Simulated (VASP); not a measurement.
# YAl3 (P6_3/mmc) in VASP: notebook

Runs on YAl3. Level: PBE. Tasks: single point, relaxation of cell and atoms.

Program: VASP 6.6.1. These are calculated values, not measurements. Logs are shortened: lines on timing, memory, paths and dates and some standing lists are left out, and cuts for length are marked.

### 1 The crystal as given

The structure is hexagonal, space group P6_3/mmc (No. 194). The conventional cell has a = 6.309 Å, b = 6.309 Å, c = 4.558 Å, α = 90.00°, β = 90.00°, γ = 120.00°. Y (site symmetry -6m2) is surrounded by 12 Al at 3.04 to 3.16 Å. Around Al (site symmetry mm2) lie 6 Al at 2.80 to 2.82 Å and 4 Y at 3.04 to 3.16 Å.

The cell comes from a database or a generator and needn't be the stable form of this composition.

### 2 Single point, PBE

File INCAR:

```
PREC = Accurate
ENCUT = 520
EDIFF = 1E-6
ISMEAR = 0
SIGMA = 0.1
LREAL = False
LASPH = True
NELM = 100
ALGO = Normal
ISIF = 2
LWAVE = False
LCHARG = False
GGA = PE
NBANDS = 30
```

File KPOINTS:

```
Automatic mesh
0
Gamma
  3 3 4
```

File POSCAR:

```
YAl3
1.0
    6.3088937831      0.0000000000      0.0000000000
   -3.1544468915      5.4636622859      0.0000000000
    0.0000000000      0.0000000000      4.5576149347
Y Al
2 6
Direct
    0.3333333333      0.6666666667      0.7500000000
    0.6666666667      0.3333333333      0.2500000000
    0.1491884036      0.2983768071      0.2500000000
    0.7016231929      0.8508115964      0.2500000000
    0.1491884036      0.8508115964      0.2500000000
    0.8508115964      0.7016231929      0.7500000000
    0.2983768071      0.1491884036      0.7500000000
    0.8508115964      0.1491884036      0.7500000000
```

Potentials or basis: VASP PAW PBE potentials, release 64 (Y_sv, Al).

On the command line:

```sh
cat potpaw_PBE.64/Y_sv/POTCAR potpaw_PBE.64/Al/POTCAR > POTCAR
mpirun -np 1 vasp_std > vasp.out
```

OUTCAR:

```text
PREC = Accurate
   ENCUT = 520
   EDIFF = 1E-6
   ISMEAR = 0
   LREAL = False
   LASPH = True
   NELM = 100
   ISIF = 2
   GGA = PE

 ion  position               nearest neighbor table
   1  0.333  0.667  0.750-   5 3.04   5 3.04   3 3.04   3 3.04   4 3.04   4 3.04   7 3.16   7 3.16
                             8 3.16   8 3.16   6 3.16   6 3.16   2 4.30   2 4.30   2 4.30   2 4.30
   2  0.667  0.333  0.250-   8 3.04   8 3.04   6 3.04   6 3.04   7 3.04   7 3.04   4 3.16   4 3.16
                             5 3.16   5 3.16   3 3.16   3 3.16   1 4.30   1 4.30   1 4.30   1 4.30
   3  0.149  0.298  0.250-   7 2.80   7 2.80   8 2.80   8 2.80   5 2.82   4 2.82   1 3.04   1 3.04
                             2 3.16   2 3.16
   4  0.702  0.851  0.250-   6 2.80   6 2.80   8 2.80   8 2.80   3 2.82   5 2.82   1 3.04   1 3.04
                             2 3.16   2 3.16
   5  0.149  0.851  0.250-   7 2.80   7 2.80   6 2.80   6 2.80   3 2.82   4 2.82   1 3.04   1 3.04
                             2 3.16   2 3.16
   6  0.851  0.702  0.750-   4 2.80   4 2.80   5 2.80   5 2.80   8 2.82   7 2.82   2 3.04   2 3.04
                             1 3.16   1 3.16
   7  0.298  0.149  0.750-   3 2.80   3 2.80   5 2.80   5 2.80   6 2.82   8 2.82   2 3.04   2 3.04
                             1 3.16   1 3.16
   8  0.851  0.149  0.750-   4 2.80   4 2.80   3 2.80   3 2.80   6 2.82   7 2.82   2 3.04   2 3.04
                             1 3.16   1 3.16

  LATTYP: Found a hexagonal cell.
 ALAT       =     6.3088937831
 C/A-ratio  =     0.7224111059

  Lattice vectors:

 A1 = (   6.3088937831,   0.0000000000,   0.0000000000)
 A2 = (  -3.1544468915,   5.4636622859,   0.0000000000)
 A3 = (   0.0000000000,   0.0000000000,   4.5576149347)

Analysis of symmetry for initial positions (statically):
=====================================================================
 Subroutine PRICEL returns:
 Original cell was already a primitive cell.

 Routine SETGRP: Setting up the symmetry group for a
 hexagonal supercell.

 Subroutine GETGRP returns: Found 24 space group operations
 (whereof 12 operations were pure point group operations)
 out of a pool of 24 trial point group operations.

The static configuration has the point symmetry D_3d.
 The point group associated with its full space group is D_6h.

Analysis of symmetry for dynamics (positions and initial velocities):
=====================================================================
 Subroutine PRICEL returns:
 Original cell was already a primitive cell.

 Routine SETGRP: Setting up the symmetry group for a
 hexagonal supercell.

 Subroutine GETGRP returns: Found 24 space group operations
 (whereof 12 operations were pure point group operations)
 out of a pool of 24 trial point group operations.

The dynamic configuration has the point symmetry D_3d.
 The point group associated with its full space group is D_6h.

 Subroutine INISYM returns: Found 24 space group operations
 (whereof 12 operations are pure point group operations),
 and found     1 'primitive' translations

----------------------------------------------------------------------------------------

                                     Primitive cell

  volume of cell :     157.0995

  direct lattice vectors                    reciprocal lattice vectors
     6.308893783  0.000000000  0.000000000     0.158506393  0.091513709  0.000000000
    -3.154446892  5.463662286  0.000000000     0.000000000  0.183027418  0.000000000
     0.000000000  0.000000000  4.557614935     0.000000000  0.000000000  0.219413008

  length of vectors
     6.308893783  6.308893783  4.557614935     0.183027418  0.183027418  0.219413008

  position of ions in fractional coordinates (direct lattice)
     0.333333333  0.666666667  0.750000000
     0.666666667  0.333333333  0.250000000
     0.149188404  0.298376807  0.250000000
     0.701623193  0.850811596  0.250000000
     0.149188404  0.850811596  0.250000000
     0.850811596  0.701623193  0.750000000
     0.298376807  0.149188404  0.750000000
     0.850811596  0.149188404  0.750000000

  ion indices of the primitive-cell ions
   primitive index   ion index
                 1           1
                 2           2
                 3           3
                 4           4
                 5           5
                 6           6
                 7           7
                 8           8

----------------------------------------------------------------------------------------

 KPOINTS: Automatic mesh

Automatic generation of k-mesh.
 Grid dimensions read from file:
 generate k-points for:    3    3    4

 Generating k-lattice:

  Cartesian coordinates                     Fractional coordinates (reciprocal lattice)
     0.052835464  0.030504570  0.000000000     0.333333333  0.000000000  0.000000000
     0.000000000  0.061009139  0.000000000     0.000000000  0.333333333  0.000000000
     0.000000000  0.000000000  0.054853252     0.000000000  0.000000000  0.250000000

  Length of vectors
     0.061009139  0.061009139  0.054853252

  Shift w.r.t. Gamma in fractional coordinates (k-lattice)
     0.000000000  0.000000000  0.000000000

 Subroutine IBZKPT returns following result:
 ===========================================

 Found      9 irreducible k-points:

 Following reciprocal coordinates:
            Coordinates               Weight
  0.000000  0.000000  0.000000      1.000000
  0.333333 -0.000000  0.000000      6.000000
  0.333333  0.333333  0.000000      2.000000
  0.000000  0.000000  0.250000      2.000000
  0.333333 -0.000000  0.250000     12.000000
  0.333333  0.333333  0.250000      4.000000
  0.000000  0.000000  0.500000      1.000000
  0.333333 -0.000000  0.500000      6.000000
  0.333333  0.333333  0.500000      2.000000
   k-points           NKPTS =      9   k-points in BZ     NKDIM =      9   number of bands    NBANDS=     30
   number of dos      NEDOS =    301   number of ions     NIONS =      8
   total plane-waves  NPLWV =  82944
   dimension x,y,z NGX =    48 NGY =   48 NGZ =   36
   dimension x,y,z NGXF=    96 NGYF=   96 NGZF=   72
   ions per type =               2   6
   NGX,Y,Z   is equivalent  to a cutoff of  12.65, 12.65, 13.13 a.u.
   NGXF,Y,Z  is equivalent  to a cutoff of  25.30, 25.30, 26.26 a.u.
 SYSTEM =  unknown system
   PREC   = accura    normal or accurate (medium, high low for compatibility)
   ISTART =      0    job   : 0-new  1-cont  2-samecut
   ICHARG =      2    charge: 1-file 2-atom 10-const
   ISPIN  =      1    spin polarized calculation?
   LNONCOLLINEAR =      F non collinear calculations
   LSORBIT =      F    spin-orbit coupling
   LASPH  =      T    aspherical Exc in radial PAW
   ENCUT  =  520.0 eV  38.22 Ry    6.18 a.u.  11.73 11.73  8.47*2*pi/ulx,y,z
   NELM   =    100;   NELMIN=  2; NELMDL= -5     # of ELM steps
   EDIFF  = 0.1E-05   stopping-criterion for ELM
   LREAL  =      F    real-space projection
   EDIFFG = 0.1E-04   stopping-criterion for IOM
   NSW    =      0    number of steps for IOM
   IBRION =     -1    ionic relax: 0-MD 1-quasi-New 2-CG
   NFREE  =      0    steps in history (QN), initial steepest desc. (CG)
   ISIF   =      2    stress and relaxation
   ISYM   =      2    0-nonsym 1-usesym 2-fastsym
   POTIM  = 0.5000    time-step for ionic-motion
   TEBEG  =    0.0;   TEEND  =   0.0 temperature during run
   PSTRESS=    0.0 pullay stress
   NELECT =      40.0000    total number of electrons
   NUPDOWN=      -1.0000    fix difference up-down
   EMIN   =  10.00;   EMAX   =-10.00  energy-range for DOS
   EFERMI =   0.00;   METHOD = LEGACY
   ISMEAR =     0;   SIGMA  =   0.10  broadening in eV -4-tet -1-fermi 0-gaus
   EFERMI_NEDOS =   21; number of points for ismear=-14 and -15
   IALGO  =     38    algorithm
   IMIX   =      4    mixing-type and parameters
     AMIX     =   0.40;   BMIX     =  1.00
     AMIX_MAG =   1.60;   BMIX_MAG =  1.00
  volume/ion in A,a.u.               =      19.64       132.52
  Fermi-wavevector in a.u.,A,eV,Ry     =   1.037616  1.960810 14.648667  1.076647
  Thomas-Fermi vector in A             =   2.172062
   LORBIT       =      0    0 simple, 1 ext, 2 COOP (PROOUT), +10 PAW based schemes
   GGA     = PE    functional components
   LHFCALC =     F    Hartree Fock is set to
   AEXX    =    0.0000 exact exchange contribution
   IVDW    =     0    specifies the selected vdW correction
   LEPSILON=     F    determine dielectric tensor
   LRPA    =     F    only Hartree local field effects (RPA)
 non-spin polarized calculation
 Gauss-broadening in eV      SIGMA  =   0.10
  energy-cutoff  :      520.00
  volume of cell :      157.10
 maximum number of plane-waves:      4247
 NGX is ok and might be reduce to    48
   NGX = 23   NGY = 23   NGZ = 17

 number of electron      40.0000002 magnetization

 Free energy of the ion-electron system (eV)
  ---------------------------------------------------
  ext. energy  EPLUGINS =         0.00000000
  ---------------------------------------------------
  free energy    TOTEN  =       -38.92189236 eV

  energy without entropy =      -38.91390697  energy(sigma->0) =      -38.91789967

 E-fermi :   6.0579     XC(G=0): -10.0949

 val. band max:        5.9209854054   @ k =   0.3333   0.3333   0.0000
 cond. band min:       6.1200126184   @ k =   0.0000   0.0000   0.0000
 fundamental gap:      0.1990272130
 Fermi energy:         6.0579040725

 k-point     1 :       0.0000    0.0000    0.0000
  band No.  band energies     occupation
      1     -36.0491      2.00000
      2     -36.0423      2.00000
      3     -16.1467      2.00000
      4     -16.1467      2.00000
      5     -16.1433      2.00000
      6     -16.1025      2.00000
[... 22 lines left out ...]
     29       9.7534      0.00000
     30       9.7534      0.00000

 k-point     2 :       0.3333   -0.0000    0.0000
  band No.  band energies     occupation
      1     -36.0476      2.00000
      2     -36.0437      2.00000
      3     -16.1544      2.00000
      4     -16.1424      2.00000
      5     -16.1346      2.00000
      6     -16.1111      2.00000
[... 22 lines left out ...]
     29       9.4533      0.00000
     30      10.3847      0.00000

 k-point     3 :       0.3333    0.3333    0.0000
  band No.  band energies     occupation
      1     -36.0456      2.00000
      2     -36.0456      2.00000
      3     -16.1628      2.00000
      4     -16.1229      2.00000
      5     -16.1229      2.00000
      6     -16.1211      2.00000
[... 22 lines left out ...]
     29       9.3974      0.00000
     30       9.3974      0.00000

 k-point     4 :       0.0000    0.0000    0.2500
  band No.  band energies     occupation
      1     -36.0476      2.00000
      2     -36.0428      2.00000
      3     -16.1568      2.00000
      4     -16.1365      2.00000
      5     -16.1365      2.00000
      6     -16.1283      2.00000
[... 22 lines left out ...]
     29      10.2112      0.00000
     30      10.4101      0.00000

 k-point     5 :       0.3333   -0.0000    0.2500
  band No.  band energies     occupation
      1     -36.0465      2.00000
      2     -36.0438      2.00000
      3     -16.1643      2.00000
      4     -16.1450      2.00000
      5     -16.1421      2.00000
      6     -16.1199      2.00000
[... 22 lines left out ...]
     29       9.8250      0.00000
     30       9.9050      0.00000

 k-point     6 :       0.3333    0.3333    0.2500
  band No.  band energies     occupation
      1     -36.0451      2.00000
      2     -36.0451      2.00000
      3     -16.1583      2.00000
      4     -16.1583      2.00000
      5     -16.1485      2.00000
      6     -16.1027      2.00000
[... 22 lines left out ...]
     29       9.6575      0.00000
     30       9.6575      0.00000

 k-point     7 :       0.0000    0.0000    0.5000
  band No.  band energies     occupation
      1     -36.0447      2.00000
      2     -36.0447      2.00000
      3     -16.1621      2.00000
      4     -16.1621      2.00000
      5     -16.1150      2.00000
      6     -16.1150      2.00000
[... 22 lines left out ...]
     29      10.9841      0.00000
     30      10.9981      0.00000

 k-point     8 :       0.3333   -0.0000    0.5000
  band No.  band energies     occupation
      1     -36.0446      2.00000
      2     -36.0446      2.00000
      3     -16.1760      2.00000
      4     -16.1760      2.00000
      5     -16.1155      2.00000
      6     -16.1155      2.00000
[... 22 lines left out ...]
     29       9.9009      0.00000
     30       9.9009      0.00000

 k-point     9 :       0.3333    0.3333    0.5000
  band No.  band energies     occupation
      1     -36.0446      2.00000
      2     -36.0446      2.00000
      3     -16.1811      2.00000
      4     -16.1811      2.00000
      5     -16.1169      2.00000
      6     -16.1169      2.00000
[... 22 lines left out ...]
     29       9.9625      0.00000
     30       9.9625      0.00000

------------------------ aborting loop because EDIFF is reached ----------------------------------------

  FORCE on cell =-STRESS in cart. coord.  units (eV):
  Direction    XX          YY          ZZ          XY          YZ          ZX
  --------------------------------------------------------------------------------------
  -------------------------------------------------------------------------------------
  Total       -0.0784046     -0.0784046     -0.1285283     -0.0000000      0.0000000      0.0000000
  in kB       -0.7996086     -0.7996086     -1.3107947     -0.0000000      0.0000000      0.0000000
  external PRESSURE =      -0.9700040 kB  Pullay stress =       0.0000000 kB

 VOLUME and BASIS-vectors are now :
 -----------------------------------------------------------------------------
  energy-cutoff  :      520.00
  volume of cell :      157.10
      direct lattice vectors                 reciprocal lattice vectors
     6.308893783  0.000000000  0.000000000     0.158506393  0.091513709  0.000000000
    -3.154446892  5.463662286  0.000000000     0.000000000  0.183027418  0.000000000
     0.000000000  0.000000000  4.557614935     0.000000000  0.000000000  0.219413008

 POSITION                                       TOTAL-FORCE (eV/Angst)
 -----------------------------------------------------------------------------------
     -0.00000      3.64244      3.41821         0.000000      0.000000     -0.000000
      3.15445      1.82122      1.13940         0.000000     -0.000000     -0.000000
      0.00000      1.63023      1.13940        -0.000000     -0.008534      0.000000
      1.74263      4.64855      1.13940         0.007390      0.004267     -0.000000
     -1.74263      4.64855      1.13940        -0.007390      0.004267      0.000000
      3.15445      3.83343      3.41821         0.000000      0.008534     -0.000000
      1.41182      0.81512      3.41821        -0.007390     -0.004267      0.000000
      4.89707      0.81512      3.41821         0.007390     -0.004267     -0.000000
 -----------------------------------------------------------------------------------
    total drift:                                0.000000     -0.000000      0.000000

  FREE ENERGIE OF THE ION-ELECTRON SYSTEM (eV)
  ---------------------------------------------------
  free  energy   TOTEN  =       -38.9218923572 eV

  energy  without entropy=      -38.9139069731  energy(sigma->0) =      -38.91789967
```

Run time: 31 s. Hardware: 1 thread of AMD EPYC 9R45 (Zen 5), shared host; peak memory 0.24 GiB.

What came out:

```
Free energy            : -38.9219 eV
Pressure               : -0.1 GPa
Largest force          : 0.009 eV/Å
Band gap on the k mesh : none (metal or under the smearing width)
```

Forces in eV/Å, atoms in the order of the input:
```
Y    0.000  0.000  0.000
Y    0.000  0.000  0.000
Al   0.000 -0.009  0.000
Al   0.007  0.004  0.000
Al  -0.007  0.004  0.000
Al   0.000  0.009  0.000
Al  -0.007 -0.004  0.000
Al   0.007 -0.004  0.000
```

Caveat: the k mesh is coarse (spacing up to 0.38 Å⁻¹), so the values aren't converged.

(Continued in part 2 of 2.)
